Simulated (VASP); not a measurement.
# BaO (rock salt): computed properties

Level of theory: PBE GGA, VASP's PBE PAW potentials (set 64) (plane waves; VASP 6.6.1).

For BaO, the space group is Fm-3m (225) and the cell comes out as a = 5.6140 Å, b = 5.6140 Å, c = 5.6140 Å, α = 90.00°, β = 90.00°, γ = 90.00°. The volume per atom comes out as 22.12 Å³/atom and the band gap (over mesh and band path) is 2.10 eV. The smallest direct gap (over mesh and band path) is 2.10 eV and the Hill bulk modulus is 68.5 GPa. The Hill shear modulus is 37.8 GPa. The Poisson's ratio comes out as 0.267 and the band-edge character is direct, X to X. The density is 5.76 g/cm³ and the optical Γ-point spectrum comes out as 94 (×3) cm⁻¹ without LO–TO splitting, which would raise the longitudinal mode well above the transverse ones. The C11 is 122 GPa and the C12 is 42.0 GPa. The C44 comes out as 36.6 GPa.

```
CELL_PARAMETERS angstrom
      0.00000     2.80700     2.80700
      2.80700     0.00000     2.80700
      2.80700     2.80700     0.00000
ATOMIC_POSITIONS crystal
  Ba 0.00000 0.00000 0.00000
  O  0.50000 0.50000 0.50000
```

Measured: gap 4.40 eV (computed value off by -2.30 eV), as given by Abedi et al., (2022), arXiv:2211.14644; a 5.540 Å at 300 K (computed value off by +1.3 %), as given by Juan A. Santana et al., The Journal of Chemical Physics (2016), arXiv:1608.06321; bulk modulus 75.4 GPa (computed value off by -9.2 %), shear modulus 35.4 GPa (computed value off by +6.8 %), as given by Cormac Toher et al., Physical Review Materials (2017), arXiv:1611.05714. The calculation is for a static lattice, while the measured a, bulk modulus, shear modulus hold thermal and zero-point effects, which are part of the difference.  Unless said otherwise, spin-orbit coupling is left out, though it shifts the bands of the heavy elements here.

The compound is BaO in the rock salt structure. It was relaxed first. Symmetry was kept, so distortions that lower it aren't found.
